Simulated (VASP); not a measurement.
# ZrHg (P4/mmm) in VASP: further runs

The runs below take ZrHg through single point, with PBEsol.

All numbers are computed with VASP 6.6.1; they aren't measurements. Logs are shortened: lines on timing, memory, paths and dates and some standing lists are left out, and cuts for length are marked.

### Step 1. The cell of the first run

The structure is tetragonal, space group P4/mmm (No. 123). The conventional cell has a = 3.322 Å, b = 3.322 Å, c = 3.742 Å, α = 90.00°, β = 90.00°, γ = 90.00°. Zr (site symmetry 4/mmm) has 8 Hg at 3.00 Å and 6 Zr at 3.32 to 3.74 Å within 4.0 Å. Within 4.0 Å of Hg (site symmetry 4/mmm) lie 8 Zr at 3.00 Å and 6 Hg at 3.32 to 3.74 Å.

### Step 2. Single point, PBEsol

The input, INCAR:

```
SYSTEM = ZrHg
PREC = Accurate ; ENCUT = 500
EDIFF = 1E-6 ; ISMEAR = 0
SIGMA = 0.15 ; LREAL = .FALSE.
LASPH = .TRUE. ; NELM = 120
ALGO = Normal ; ISIF = 2
LWAVE = .FALSE. ; LCHARG = .TRUE.
GGA = PS ; LELF = .TRUE.
LVHAR = .TRUE. ; NBANDS = 19
GGA_COMPAT = .FALSE.
```

The input, KPOINTS:

```
Automatic mesh
0
G
  16 16 12
  0 0 0
```

The input, POSCAR:

```
ZrHg
1.0
    3.3221846532      0.0000000000      0.0000000000
    0.0000000000      3.3221846532      0.0000000000
    0.0000000000      0.0000000000      3.7418123620
Zr Hg
1 1
Direct
    0.5000000000      0.5000000000      0.5000000000
    0.0000000000      0.0000000000      0.0000000000
```

Potentials or basis: VASP PAW PBE potentials, release 64 (Zr_sv, Hg).

Run with:

```console
$ cat potpaw_PBE.64/Zr_sv/POTCAR potpaw_PBE.64/Hg/POTCAR > POTCAR
$ mpirun -np 1 vasp_std > vasp.out
```

OUTCAR:

```text
SYSTEM = ZrHg
   PREC = Accurate
   ENCUT = 500
   EDIFF = 1E-6
   ISMEAR = 0
   LREAL = .FALSE.
   LASPH = .TRUE.
   NELM = 120
   ISIF = 2
   GGA = PS

 ion  position               nearest neighbor table
   1  0.500  0.500  0.500-   2 3.00   2 3.00   2 3.00   2 3.00   2 3.00   2 3.00   2 3.00   2 3.00

   2  0.000  0.000  0.000-   1 3.00   1 3.00   1 3.00   1 3.00   1 3.00   1 3.00   1 3.00   1 3.00

  LATTYP: Found a simple tetragonal cell.
 ALAT       =     3.3221846532
 C/A-ratio  =     1.1263107722

  Lattice vectors:

 A1 = (   3.3221846532,   0.0000000000,   0.0000000000)
 A2 = (   0.0000000000,   3.3221846532,   0.0000000000)
 A3 = (   0.0000000000,   0.0000000000,   3.7418123620)

Analysis of symmetry for initial positions (statically):
=====================================================================
 Subroutine PRICEL returns:
 Original cell was already a primitive cell.

 Routine SETGRP: Setting up the symmetry group for a
 simple tetragonal supercell.

 Subroutine GETGRP returns: Found 16 space group operations
 (whereof 16 operations were pure point group operations)
 out of a pool of 16 trial point group operations.

The static configuration has the point symmetry D_4h.

Analysis of symmetry for dynamics (positions and initial velocities):
=====================================================================
 Subroutine PRICEL returns:
 Original cell was already a primitive cell.

 Routine SETGRP: Setting up the symmetry group for a
 simple tetragonal supercell.

 Subroutine GETGRP returns: Found 16 space group operations
 (whereof 16 operations were pure point group operations)
 out of a pool of 16 trial point group operations.

The dynamic configuration has the point symmetry D_4h.

 Subroutine INISYM returns: Found 16 space group operations
 (whereof 16 operations are pure point group operations),
 and found     1 'primitive' translations

----------------------------------------------------------------------------------------

                                     Primitive cell

  volume of cell :      41.2980

  direct lattice vectors                    reciprocal lattice vectors
     3.322184653  0.000000000  0.000000000     0.301006748  0.000000000  0.000000000
     0.000000000  3.322184653  0.000000000     0.000000000  0.301006748  0.000000000
     0.000000000  0.000000000  3.741812362     0.000000000  0.000000000  0.267250173

  length of vectors
     3.322184653  3.322184653  3.741812362     0.301006748  0.301006748  0.267250173

  position of ions in fractional coordinates (direct lattice)
     0.500000000  0.500000000  0.500000000
     0.000000000  0.000000000  0.000000000

  ion indices of the primitive-cell ions
   primitive index   ion index
                 1           1
                 2           2

----------------------------------------------------------------------------------------

 KPOINTS: Automatic mesh

Automatic generation of k-mesh.
 Grid dimensions read from file:
 generate k-points for:   16   16   12

 Generating k-lattice:

  Cartesian coordinates                     Fractional coordinates (reciprocal lattice)
     0.018812922  0.000000000  0.000000000     0.062500000  0.000000000  0.000000000
     0.000000000  0.018812922  0.000000000     0.000000000  0.062500000  0.000000000
     0.000000000  0.000000000  0.022270848     0.000000000  0.000000000  0.083333333

  Length of vectors
     0.018812922  0.018812922  0.022270848

  Shift w.r.t. Gamma in fractional coordinates (k-lattice)
     0.000000000  0.000000000  0.000000000

 Subroutine IBZKPT returns following result:
 ===========================================

 Found    315 irreducible k-points:

 Following reciprocal coordinates:
            Coordinates               Weight
  0.000000  0.000000  0.000000      1.000000
  0.062500  0.000000  0.000000      4.000000
  0.125000  0.000000  0.000000      4.000000
  0.187500  0.000000  0.000000      4.000000
  0.250000  0.000000  0.000000      4.000000
  0.312500  0.000000  0.000000      4.000000
[... 16 lines left out ...]
  0.437500  0.125000  0.000000      8.000000
  0.500000  0.125000  0.000000      4.000000
 [... further k-points ...]
   k-points           NKPTS =    315   k-points in BZ     NKDIM =    315   number of bands    NBANDS=     19
   number of dos      NEDOS =    301   number of ions     NIONS =      2
   total plane-waves  NPLWV =  16128
   dimension x,y,z NGX =    24 NGY =   24 NGZ =   28
   dimension x,y,z NGXF=    48 NGYF=   48 NGZF=   56
   ions per type =               1   1
   NGX,Y,Z   is equivalent  to a cutoff of  12.01, 12.01, 12.44 a.u.
   NGXF,Y,Z  is equivalent  to a cutoff of  24.02, 24.02, 24.88 a.u.
 SYSTEM =  ZrHg
   PREC   = accura    normal or accurate (medium, high low for compatibility)
   ISTART =      0    job   : 0-new  1-cont  2-samecut
   ICHARG =      2    charge: 1-file 2-atom 10-const
   ISPIN  =      1    spin polarized calculation?
[... 88 lines left out ...]
      3     -19.7272      2.00000
      4     -19.6623      2.00000
      5      -1.3850      2.00000
      6      -0.9094      2.00000
[... 11 lines left out ...]
     18      14.3805      0.00000
     19      17.6136      0.00000

 k-point     4 :       0.1875    0.0000    0.0000
  band No.  band energies     occupation
      1     -41.8033      2.00000
      2     -19.8725      2.00000
      3     -19.7934      2.00000
      4     -19.6574      2.00000
      5      -1.1183      2.00000
      6      -0.7721      2.00000
[... 11 lines left out ...]
     18      15.2357      0.00000
     19      17.7936      0.00000

 k-point     5 :       0.2500    0.0000    0.0000
  band No.  band energies     occupation
      1     -41.7972      2.00000
      2     -19.8704      2.00000
      3     -19.8664      2.00000
      4     -19.6516      2.00000
      5      -0.9346      2.00000
      6      -0.6247      2.00000
[... 11 lines left out ...]
     18      16.2013      0.00000
     19      17.6362      0.00000

 k-point     6 :       0.3125    0.0000    0.0000
  band No.  band energies     occupation
      1     -41.7911      2.00000
      2     -19.9463      2.00000
      3     -19.8604      2.00000
      4     -19.6458      2.00000
      5      -0.8326      2.00000
      6      -0.4908      2.00000
[... 11 lines left out ...]
     18      17.2464      0.00000
     19      17.2882      0.00000

 k-point     7 :       0.3750    0.0000    0.0000
  band No.  band energies     occupation
      1     -41.7859      2.00000
      2     -20.0099      2.00000
      3     -19.8552      2.00000
      4     -19.6409      2.00000
      5      -0.7641      2.00000
      6      -0.3787      2.00000
[... 11 lines left out ...]
     18      16.8619      0.00000
     19      18.3544      0.00000

 k-point     8 :       0.4375    0.0000    0.0000
  band No.  band energies     occupation
      1     -41.7824      2.00000
      2     -20.0519      2.00000
      3     -19.8518      2.00000
      4     -19.6376      2.00000
      5      -0.7216      2.00000
      6      -0.3377      2.00000
[... 256 lines left out ...]
 k-point    20 :       0.2500    0.1250    0.0000
  band No.  band energies     occupation
      1     -41.7927      2.00000
      2     -19.8635      2.00000
      3     -19.8607      2.00000
      4     -19.7089      2.00000
      5      -0.7322      2.00000
      6      -0.5960      2.00000
[... 11 lines left out ...]
     18      14.7057      0.00000
     19      18.0286      0.00000

 k-point    21 :       0.3125    0.1250    0.0000
  band No.  band energies     occupation
      1     -41.7866      2.00000
      2     -19.9383      2.00000
      3     -19.8543      2.00000
      4     -19.7021      2.00000
      5      -0.6624      2.00000
      6      -0.4817      2.00000
[... 11 lines left out ...]
     18      15.6227      0.00000
     19      17.6614      0.00000

 k-point    22 :       0.3750    0.1250    0.0000
  band No.  band energies     occupation
      1     -41.7815      2.00000
      2     -20.0010      2.00000
      3     -19.8488      2.00000
      4     -19.6964      2.00000
      5      -0.6090      2.00000
      6      -0.3891      2.00000
[... 11 lines left out ...]
     18      16.5957      0.00000
     19      17.2988      0.00000

 k-point    23 :       0.4375    0.1250    0.0000
  band No.  band energies     occupation
      1     -41.7780      2.00000
      2     -20.0425      2.00000
      3     -19.8451      2.00000
      4     -19.6925      2.00000
      5      -0.5729      2.00000
      6      -0.3852      2.00000
[... 11 lines left out ...]
     18      17.1578      0.00000
     19      17.6048      0.00000

 k-point    24 :       0.5000    0.1250    0.0000
  band No.  band energies     occupation
      1     -41.7768      2.00000
      2     -20.0570      2.00000
      3     -19.8438      2.00000
      4     -19.6912      2.00000
      5      -0.5599      2.00000
      6      -0.3947      2.00000
[... 11 lines left out ...]
     18      17.3306      0.00000
     19      17.9597      0.00000

 [... further k-points ...]

------------------------ aborting loop because EDIFF is reached ----------------------------------------

  FORCE on cell =-STRESS in cart. coord.  units (eV):
  Direction    XX          YY          ZZ          XY          YZ          ZX
  --------------------------------------------------------------------------------------
  -------------------------------------------------------------------------------------
  Total        0.1289322      0.1289322      0.7078671      0.0000000      0.0000000      0.0000000
  in kB        5.0019839      5.0019839     27.4620371      0.0000000      0.0000000      0.0000000
  external PRESSURE =      12.4886683 kB  Pullay stress =       0.0000000 kB

 VOLUME and BASIS-vectors are now :
 -----------------------------------------------------------------------------
  energy-cutoff  :      500.00
  volume of cell :       41.30
      direct lattice vectors                 reciprocal lattice vectors
     3.322184653  0.000000000  0.000000000     0.301006748  0.000000000  0.000000000
     0.000000000  3.322184653  0.000000000     0.000000000  0.301006748  0.000000000
     0.000000000  0.000000000  3.741812362     0.000000000  0.000000000  0.267250173

 POSITION                                       TOTAL-FORCE (eV/Angst)
 -----------------------------------------------------------------------------------
      1.66109      1.66109      1.87091         0.000000      0.000000      0.000000
      0.00000      0.00000      0.00000         0.000000      0.000000      0.000000
 -----------------------------------------------------------------------------------
    total drift:                                0.000000      0.000000     -0.000000

  FREE ENERGIE OF THE ION-ELECTRON SYSTEM (eV)
  ---------------------------------------------------
  free  energy   TOTEN  =       -10.1862982871 eV

  energy  without entropy=      -10.1667305543  energy(sigma->0) =      -10.17651442
```

Run time: 97 s. Hardware: 1 thread of Intel Xeon 8259CL, shared host; peak memory 0.34 GiB.

Results:

```yaml
Free_energy: -10.1863 eV
Pressure: 1.2 GPa
Band_gap_on_the_k_mesh: zero (bands 12 and 13 overlap by 1.34 eV)
```

Levels at points of the mesh, in eV from the Fermi level:
```
           k point  band 9  band 10  band 11  band 12  band 13  band 14  band 15  band 16
(0.00, 0.00, 0.00)   -7.21    -6.97    -0.44    -0.12     3.18     3.18     3.58     3.61
(0.50, 0.00, 0.00)   -7.06    -4.41    -4.01    -0.66    -0.42     1.00     2.79     5.13
(0.50, 0.50, 0.00)   -6.38    -3.85    -0.12    -0.12     0.99     2.14     2.14     4.76
(0.00, 0.00, 0.50)   -6.91    -5.55    -4.32    -0.97     1.04     1.04     2.99     3.35
(0.50, 0.00, 0.50)   -6.70    -4.61    -0.93    -0.38    -0.04     2.45     2.88     3.74
(0.50, 0.50, 0.50)   -6.37    -2.68    -2.47    -2.47    -0.82     3.66     4.81     6.45
```

Caveat: the PAW data sets were made with another functional, which shifts forces and pressure a little; spin-orbit coupling is left out, which moves the levels of the heavy elements.

### Step 3. Single point, PBEsol

The input, INCAR:

```
SYSTEM = ZrHg
  PREC = Accurate
  ENCUT = 500
  EDIFF = 1E-6
  ISMEAR = 0
  SIGMA = 0.15
  LREAL = .False.
  LASPH = .True.
  NELM = 120
  ALGO = Normal
  ISIF = 2
  LWAVE = .False.
  LCHARG = .False.
  GGA = PS
  NBANDS = 19
  GGA_COMPAT = .False.
```

The input, KPOINTS:

```
Automatic mesh
0
Gamma
  16 16 12
  0 0 0
```

The input, POSCAR:

```
ZrHg
1.0
    3.2356941753      0.0000000000      0.0000000000
    0.0000000000      3.2356941753      0.0000000000
    0.0000000000      0.0000000000      3.9445240338
Zr Hg
1 1
Direct
    0.5000000000      0.5000000000      0.5000000000
    0.0000000000      0.0000000000      0.0000000000
```

Potentials or basis: VASP PAW PBE potentials, release 64 (Zr_sv, Hg).

Run with:

```console
$ cat potpaw_PBE.64/Zr_sv/POTCAR potpaw_PBE.64/Hg/POTCAR > POTCAR
$ mpirun -np 1 vasp_std > vasp.out
```

Wall time 99 s (1 thread of Intel Xeon 8259CL, shared host); peak memory 0.34 GiB.

The run converged. Its results:

```yaml
Free_energy: -10.2263 eV
Pressure: 0.6 GPa
Band_gap_on_the_k_mesh: zero (bands 12 and 13 overlap by 1.36 eV)
```

Stress tensor (GPa, compression positive):
```
-0.48  0.00  0.00
 0.00 -0.48  0.00
 0.00  0.00  2.70
```

Levels at points of the mesh, in eV from the Fermi level:
| k point | band 9 | band 10 | band 11 | band 12 | band 13 | band 14 | band 15 | band 16 |
| --- | --- | --- | --- | --- | --- | --- | --- | --- |
| (0.00, 0.00, 0.00) | -7.16 | -6.81 | -0.60 | -0.23 | 2.61 | 3.25 | 3.25 | 3.95 |
| (0.50, 0.00, 0.00) | -7.00 | -4.08 | -3.88 | -0.91 | -0.60 | 1.36 | 2.90 | 5.65 |
| (0.50, 0.50, 0.00) | -6.22 | -3.40 | 0.17 | 0.17 | 1.44 | 1.95 | 1.95 | 5.15 |
| (0.00, 0.00, 0.50) | -6.78 | -5.91 | -4.38 | -1.05 | 1.45 | 1.45 | 2.18 | 3.76 |
| (0.50, 0.00, 0.50) | -6.82 | -4.49 | -1.13 | -0.24 | -0.23 | 2.48 | 3.14 | 3.46 |
| (0.50, 0.50, 0.50) | -6.22 | -2.70 | -2.33 | -2.33 | -0.51 | 3.26 | 5.28 | 6.61 |

Caveat: the PAW data sets were made with another functional, which shifts forces and pressure a little; spin-orbit coupling is left out, which moves the levels of the heavy elements.

### Step 4. Single point, PBEsol

The input, INCAR:

```
SYSTEM = ZrHg
ALGO = Normal ; EDIFF = 1E-6
ENCUT = 500 ; GGA = PS
GGA_COMPAT = .False. ; ISIF = 2
ISMEAR = 0 ; LASPH = .True.
LCHARG = .False. ; LREAL = .False.
LWAVE = .False. ; NBANDS = 19
NELM = 120 ; PREC = Accurate
SIGMA = 0.15
```

The input, KPOINTS:

```
k-points
0
Gamma
  16 16 12
  0 0 0
```

The input, POSCAR:

```
ZrHg
1.0
    3.0485911265      0.0000000000      0.0000000000
    0.0000000000      3.0485911265      0.0000000000
    0.0000000000      0.0000000000      4.4435613273
Zr Hg
1 1
Direct
    0.5000000000      0.5000000000      0.5000000000
    0.0000000000      0.0000000000      0.0000000000
```

Run with:

```console
$ cat potpaw_PBE.64/Zr_sv/POTCAR potpaw_PBE.64/Hg/POTCAR > POTCAR
$ mpirun -np 1 vasp_std > vasp.out
```

It took 80 s on 1 thread of Intel Xeon 8259CL, shared host; peak memory 0.34 GiB.

The run converged. Its results:

- Free energy: -10.2382 eV
- Pressure: -0.9 GPa
- Band gap on the k mesh: zero (bands 12 and 13 overlap by 1.63 eV)

Stress tensor (GPa, compression positive):
```
 0.52  0.00  0.00
 0.00  0.52  0.00
 0.00  0.00 -3.79
```

Levels at points of the mesh, in eV from the Fermi level:
```csv
k point,band 10,band 11,band 12,band 13,band 14,band 15
"(0.00, 0.00, 0.00)",-6.53,-1.06,-1.00,0.68,3.47,3.47
"(0.50, 0.00, 0.00)",-3.63,-3.34,-1.82,-0.67,2.02,3.39
"(0.50, 0.50, 0.00)",-2.65,0.80,0.80,1.38,1.38,2.18
"(0.00, 0.00, 0.50)",-6.52,-4.61,-1.30,0.54,2.36,2.36
"(0.50, 0.00, 0.50)",-4.00,-1.52,-0.66,0.00,2.54,2.84
"(0.50, 0.50, 0.50)",-2.87,-1.97,-1.97,0.50,2.54,6.42
```

Caveat: the PAW data sets were made with another functional, which shifts forces and pressure a little; spin-orbit coupling is left out, which moves the levels of the heavy elements.

### Step 5. Single point, PBEsol

The input, INCAR:

```
SYSTEM = ZrHg
ALGO = Normal
EDIFF = 1E-6
ENCUT = 500
GGA = PS
GGA_COMPAT = .FALSE.
ISIF = 2
ISMEAR = 0
LASPH = .TRUE.
LCHARG = .TRUE.
LELF = .TRUE.
LREAL = .FALSE.
LVHAR = .TRUE.
LWAVE = .FALSE.
NBANDS = 19
NELM = 120
PREC = Accurate
SIGMA = 0.15
```

The input, KPOINTS:

```
k-points
0
G
  16 16 12
  0 0 0
```

The input, POSCAR:

```
ZrHg
1.0
    3.1901149467      0.0000000000      0.0000000000
    0.0000000000      3.1901149467      0.0000000000
    0.0000000000      0.0000000000      4.0580451714
Zr Hg
1 1
Direct
    0.5000000000      0.5000000000      0.5000000000
    0.0000000000      0.0000000000      0.0000000000
```

Run with:

```console
$ cat potpaw_PBE.64/Zr_sv/POTCAR potpaw_PBE.64/Hg/POTCAR > POTCAR
$ mpirun -np 1 vasp_std > vasp.out
```

Wall time 1.8 min (1 thread of Intel Xeon 8259CL, shared host); peak memory 0.34 GiB.

It converged, with:

```
Free energy            : -10.2478 eV
Pressure               : 0.1 GPa
Band gap on the k mesh : zero (bands 12 and 13 overlap by 1.32 eV)
```

Stress tensor (GPa, compression positive):
```
-0.72  0.00  0.00
 0.00 -0.72  0.00
 0.00  0.00  1.85
```

Levels at points of the mesh, in eV from the Fermi level:
| k point | band 8 | band 9 | band 10 | band 11 | band 12 | band 13 | band 14 | band 15 | band 16 | band 17 |
| --- | --- | --- | --- | --- | --- | --- | --- | --- | --- | --- |
| (0.00, 0.00, 0.00) | -7.13 | -7.13 | -6.73 | -0.69 | -0.35 | 2.12 | 3.30 | 3.30 | 4.14 | 7.42 |
| (0.50, 0.00, 0.00) | -7.18 | -6.97 | -3.90 | -3.81 | -1.15 | -0.59 | 1.54 | 3.00 | 5.91 | 7.83 |
| (0.50, 0.50, 0.00) | -7.62 | -6.14 | -3.17 | 0.33 | 0.33 | 1.66 | 1.84 | 1.84 | 4.90 | 5.52 |
| (0.00, 0.00, 0.50) | -7.04 | -6.71 | -6.08 | -4.42 | -1.09 | 1.67 | 1.67 | 1.77 | 3.99 | 11.45 |
| (0.50, 0.00, 0.50) | -7.15 | -6.89 | -4.39 | -1.22 | -0.33 | -0.17 | 2.50 | 3.26 | 3.31 | 5.46 |
| (0.50, 0.50, 0.50) | -6.76 | -6.13 | -2.72 | -2.24 | -2.24 | -0.30 | 3.06 | 5.54 | 6.70 | 6.70 |

Caveat: the PAW data sets were made with another functional, which shifts forces and pressure a little; spin-orbit coupling is left out, which moves the levels of the heavy elements.

### Step 6. The runs side by side

```csv
cell,gap on the mesh (eV),pressure (GPa)
"a = 3.322, b = 3.322, c = 3.742 Å, 2 atoms",none,1.2
"a = 3.236, b = 3.236, c = 3.945 Å, 2 atoms",none,0.6
"a = 3.049, b = 3.049, c = 4.444 Å, 2 atoms",none,-0.9
"a = 3.190, b = 3.190, c = 4.058 Å, 2 atoms",none,0.1
```

Alike in all rows: task single point; level PBEsol; potentials or basis VASP PAW PBE potentials, release 64 (Zr_sv, Hg); no spin polarisation; k mesh 16 × 16 × 12; cutoff (eV) 500; smearing gaussian 0.15 eV.

Caveats: the PAW data sets were made with another functional, which shifts forces and pressure a little; spin-orbit coupling is left out, which moves the levels of the heavy elements.

Absolute energies hang on the potentials; compare differences alone.
